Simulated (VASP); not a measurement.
# TaRu (P4/mmm) in VASP: a series of runs

TaRu is run at these levels: PBEsol; tasks: single point.

All numbers are computed with VASP 6.6.1; they aren't measurements. Logs are shortened: lines on timing, memory, paths and dates and some standing lists are left out, and cuts for length are marked.

## (1) The cell of the first run

It takes space group P4/mmm (No. 123, tetragonal). Conventional cell: a = 3.231 Å, b = 3.231 Å, c = 3.101 Å, α = 90.00°, β = 90.00°, γ = 90.00°. Ta (site symmetry 4/mmm) has 8 Ru at 2.76 Å and 6 Ta at 3.10 to 3.23 Å within 3.6 Å. Within 3.6 Å of Ru (site symmetry 4/mmm) lie 8 Ta at 2.76 Å and 6 Ru at 3.10 to 3.23 Å.

## (2) Single point, PBEsol

File INCAR:

```
PREC = Accurate
ENCUT = 520
EDIFF = 1E-6
ISMEAR = 0
SIGMA = 0.15
LREAL = False
LASPH = True
NELM = 100
ALGO = Fast
ISIF = 2
LWAVE = False
LCHARG = False
GGA = PS
NBANDS = 20
```

File KPOINTS:

```
Automatic mesh
0
Gamma
  16 16 16
```

File POSCAR:

```
TaRu
1.0
    3.2306629600      0.0000000000      0.0000000000
    0.0000000000      3.2306629600      0.0000000000
    0.0000000000      0.0000000000      3.1014364416
Ta Ru
1 1
Direct
    0.5000000000      0.5000000000      0.5000000000
    0.0000000000      0.0000000000      0.0000000000
```

Potentials or basis: VASP PAW PBE potentials, release 64 (Ta_pv, Ru_pv).

Run with:

```console
> cat potpaw_PBE.64/Ta_pv/POTCAR potpaw_PBE.64/Ru_pv/POTCAR > POTCAR
> mpirun -np 1 vasp_std > vasp.out
```

OUTCAR:

```text
PREC = Accurate
   ENCUT = 520
   EDIFF = 1E-6
   ISMEAR = 0
   LREAL = False
   LASPH = True
   NELM = 100
   ISIF = 2
   GGA = PS

 ion  position               nearest neighbor table
   1  0.500  0.500  0.500-   2 2.76   2 2.76   2 2.76   2 2.76   2 2.76   2 2.76   2 2.76   2 2.76

   2  0.000  0.000  0.000-   1 2.76   1 2.76   1 2.76   1 2.76   1 2.76   1 2.76   1 2.76   1 2.76

  LATTYP: Found a simple tetragonal cell.
 ALAT       =     3.2306629600
 C/A-ratio  =     0.9600000000

  Lattice vectors:

 A1 = (   3.2306629600,   0.0000000000,   0.0000000000)
 A2 = (   0.0000000000,   3.2306629600,   0.0000000000)
 A3 = (   0.0000000000,   0.0000000000,   3.1014364416)

Analysis of symmetry for initial positions (statically):
=====================================================================
 Subroutine PRICEL returns:
 Original cell was already a primitive cell.

 Routine SETGRP: Setting up the symmetry group for a
 simple tetragonal supercell.

 Subroutine GETGRP returns: Found 16 space group operations
 (whereof 16 operations were pure point group operations)
 out of a pool of 16 trial point group operations.

The static configuration has the point symmetry D_4h.

Analysis of symmetry for dynamics (positions and initial velocities):
=====================================================================
 Subroutine PRICEL returns:
 Original cell was already a primitive cell.

 Routine SETGRP: Setting up the symmetry group for a
 simple tetragonal supercell.

 Subroutine GETGRP returns: Found 16 space group operations
 (whereof 16 operations were pure point group operations)
 out of a pool of 16 trial point group operations.

The dynamic configuration has the point symmetry D_4h.

 Subroutine INISYM returns: Found 16 space group operations
 (whereof 16 operations are pure point group operations),
 and found     1 'primitive' translations

----------------------------------------------------------------------------------------

                                     Primitive cell

  volume of cell :      32.3703

  direct lattice vectors                    reciprocal lattice vectors
     3.230662960  0.000000000  0.000000000     0.309533991  0.000000000  0.000000000
     0.000000000  3.230662960  0.000000000     0.000000000  0.309533991  0.000000000
[... 79 lines left out ...]
   ISPIN  =      1    spin polarized calculation?
   LNONCOLLINEAR =      F non collinear calculations
   LSORBIT =      F    spin-orbit coupling
   LASPH  =      T    aspherical Exc in radial PAW
   ENCUT  =  520.0 eV  38.22 Ry    6.18 a.u.   6.01  6.01  5.77*2*pi/ulx,y,z
   NELM   =    100;   NELMIN=  2; NELMDL= -5     # of ELM steps
   EDIFF  = 0.1E-05   stopping-criterion for ELM
   LREAL  =      F    real-space projection
   EDIFFG = 0.1E-04   stopping-criterion for IOM
   NSW    =      0    number of steps for IOM
   IBRION =     -1    ionic relax: 0-MD 1-quasi-New 2-CG
   NFREE  =      0    steps in history (QN), initial steepest desc. (CG)
   ISIF   =      2    stress and relaxation
   ISYM   =      2    0-nonsym 1-usesym 2-fastsym
   POTIM  = 0.5000    time-step for ionic-motion
   TEBEG  =    0.0;   TEEND  =   0.0 temperature during run
   PSTRESS=    0.0 pullay stress
   NELECT =      25.0000    total number of electrons
   NUPDOWN=      -1.0000    fix difference up-down
   EMIN   =  10.00;   EMAX   =-10.00  energy-range for DOS
   EFERMI =   0.00;   METHOD = LEGACY
   ISMEAR =     0;   SIGMA  =   0.15  broadening in eV -4-tet -1-fermi 0-gaus
   EFERMI_NEDOS =   21; number of points for ismear=-14 and -15
   IALGO  =     68    algorithm
   IMIX   =      4    mixing-type and parameters
     AMIX     =   0.40;   BMIX     =  1.00
     AMIX_MAG =   1.60;   BMIX_MAG =  1.00
  volume/ion in A,a.u.               =      16.19       109.22
  Fermi-wavevector in a.u.,A,eV,Ry     =   1.502010  2.838387 30.695199  2.256033
  Thomas-Fermi vector in A             =   2.613306
   LORBIT       =      0    0 simple, 1 ext, 2 COOP (PROOUT), +10 PAW based schemes
   GGA     = PS    functional components
   LHFCALC =     F    Hartree Fock is set to
   AEXX    =    0.0000 exact exchange contribution
   IVDW    =     0    specifies the selected vdW correction
   LEPSILON=     F    determine dielectric tensor
   LRPA    =     F    only Hartree local field effects (RPA)
 non-spin polarized calculation
 RMM-DIIS sequential band-by-band and
 Gauss-broadening in eV      SIGMA  =   0.15
  energy-cutoff  :      520.00
  volume of cell :       32.37
 maximum number of plane-waves:       898
   NGX = 13   NGY = 13   NGZ = 11

 number of electron      25.0000006 magnetization

 Free energy of the ion-electron system (eV)
  ---------------------------------------------------
  ext. energy  EPLUGINS =         0.00000000
  ---------------------------------------------------
  free energy    TOTEN  =       -23.20947643 eV

  energy without entropy =      -23.17739234  energy(sigma->0) =      -23.19343439

 E-fermi :   9.0873     XC(G=0): -13.2659

 val. band max:        9.0865632650   @ k =   0.3750   0.3750   0.0625
 cond. band min:       9.0892585789   @ k =   0.5000   0.0000   0.1250
 fundamental gap:      0.0026953140
 Fermi energy:         9.0873154482

 k-point     1 :       0.0000    0.0000    0.0000
  band No.  band energies     occupation
      1     -33.9722      2.00000
      2     -33.9722      2.00000
      3     -33.9475      2.00000
      4     -25.8954      2.00000
      5     -25.8954      2.00000
      6     -25.8353      2.00000
[... 541 lines left out ...]
     19      19.4325      0.00000
     20      22.0467      0.00000

 [... further k-points ...]

------------------------ aborting loop because EDIFF is reached ----------------------------------------

  FORCE on cell =-STRESS in cart. coord.  units (eV):
  Direction    XX          YY          ZZ          XY          YZ          ZX
  --------------------------------------------------------------------------------------
  -------------------------------------------------------------------------------------
  Total       -2.0458853     -2.0458853     -2.5024853      0.0000000      0.0000000     -0.0000000
  in kB     -101.2618049   -101.2618049   -123.8613856      0.0000000      0.0000000     -0.0000000
  external PRESSURE =    -108.7949985 kB  Pullay stress =       0.0000000 kB

 VOLUME and BASIS-vectors are now :
 -----------------------------------------------------------------------------
  energy-cutoff  :      520.00
  volume of cell :       32.37
      direct lattice vectors                 reciprocal lattice vectors
     3.230662960  0.000000000  0.000000000     0.309533991  0.000000000  0.000000000
     0.000000000  3.230662960  0.000000000     0.000000000  0.309533991  0.000000000
     0.000000000  0.000000000  3.101436442     0.000000000  0.000000000  0.322431241

 POSITION                                       TOTAL-FORCE (eV/Angst)
 -----------------------------------------------------------------------------------
      1.61533      1.61533      1.55072         0.000000      0.000000      0.000000
      0.00000      0.00000      0.00000         0.000000      0.000000      0.000000
 -----------------------------------------------------------------------------------
    total drift:                                0.000000      0.000000     -0.000000

  FREE ENERGIE OF THE ION-ELECTRON SYSTEM (eV)
  ---------------------------------------------------
  free  energy   TOTEN  =       -23.2094764304 eV

  energy  without entropy=      -23.1773923398  energy(sigma->0) =      -23.19343439
```

stdout:

```text
POSCAR found type information on POSCAR TaRu
 POSCAR found :  2 types and       2 ions
 scaLAPACK will be used
 -----------------------------------------------------------------------------
|                                                                             |
|                                                                             |
|     You enforced a specific xc type in the INCAR file but a different       |
|     I HOPE YOU KNOW WHAT YOU ARE DOING!                                     |
|                                                                             |
 -----------------------------------------------------------------------------

 LDA part: xc-table for (Slater+PW92), standard interpolation
 POSCAR, INCAR and KPOINTS ok, starting setup
 FFT: planning ... GRIDC
 FFT: planning ... GRID_SOFT
 FFT: planning ... GRID
 WAVECAR not read
 entering main loop
```

It took 59 s on 1 thread of Intel Xeon 6975P-C (Granite Rapids), shared host; peak memory 0.35 GiB.

What came out:

```yaml
Free_energy: -23.2095 eV
Pressure: -10.9 GPa
Band_gap_on_the_k_mesh: zero (an odd number of electrons rules out a gap without spin polarisation)
```

Caveat: the cell stands under tension; the PAW data sets were made with another functional, which shifts forces and pressure a little; spin-orbit coupling is left out, which moves the levels of the heavy elements.

## (3) Single point, PBEsol

File INCAR:

```
ALGO = Fast ; EDIFF = 1E-6
ENCUT = 520 ; GGA = PS
ISIF = 2 ; ISMEAR = 0
LASPH = True ; LCHARG = False
LREAL = False ; LWAVE = False
NBANDS = 20 ; NELM = 80
PREC = Accurate ; SIGMA = 0.15
```

File KPOINTS:

```
k-points
0
Gamma
  16 16 16
```

File POSCAR:

```
TaRu
1.0
    3.1355877839      0.0000000000      0.0000000000
    0.0000000000      3.1355877839      0.0000000000
    0.0000000000      0.0000000000      3.2923671731
Ta Ru
1 1
Direct
    0.5000000000      0.5000000000      0.5000000000
    0.0000000000      0.0000000000      0.0000000000
```

Potentials or basis: VASP PAW PBE potentials, release 64 (Ta_pv, Ru_pv).

Run with:

```console
> cat potpaw_PBE.64/Ta_pv/POTCAR potpaw_PBE.64/Ru_pv/POTCAR > POTCAR
> mpirun -np 1 vasp_std > vasp.out
```

Run time: 87 s. Hardware: 1 thread of Intel Xeon 6975P-C (Granite Rapids), shared host; peak memory 0.35 GiB.

The run converged. Its results:

* Free energy: -23.2241 eV
* Pressure: -11.0 GPa
* Band gap on the k mesh: zero (an odd number of electrons rules out a gap without spin polarisation)

Stress tensor (GPa, compression positive):
```
-13.14   0.00   0.00
  0.00 -13.14   0.00
  0.00   0.00  -6.63
```

Levels at points of the mesh, in eV from the Fermi level:
| k point | band 9 | band 10 | band 11 | band 12 | band 13 | band 14 | band 15 | band 16 |
| --- | --- | --- | --- | --- | --- | --- | --- | --- |
| (0.00, 0.00, 0.00) | -5.72 | -2.39 | -2.39 | -2.00 | 0.67 | 1.34 | 4.01 | 4.07 |
| (0.50, 0.00, 0.00) | -3.69 | -2.48 | -2.22 | -2.20 | -1.34 | -0.39 | 0.15 | 1.07 |
| (0.50, 0.50, 0.00) | -4.27 | -4.27 | -0.17 | 0.51 | 0.79 | 0.79 | 2.15 | 4.33 |
| (0.00, 0.00, 0.50) | -3.87 | -2.43 | -2.12 | -2.12 | -1.19 | 0.30 | 0.30 | 0.35 |
| (0.50, 0.00, 0.50) | -3.78 | -3.76 | -0.55 | 0.11 | 0.41 | 0.47 | 1.33 | 3.96 |
| (0.50, 0.50, 0.50) | -3.59 | -3.07 | -2.78 | -2.78 | -0.35 | -0.12 | 3.92 | 4.50 |

Caveat: the stress differs along the axes, from -13 to -7 GPa; the PAW data sets were made with another functional, which shifts forces and pressure a little; spin-orbit coupling is left out, which moves the levels of the heavy elements.
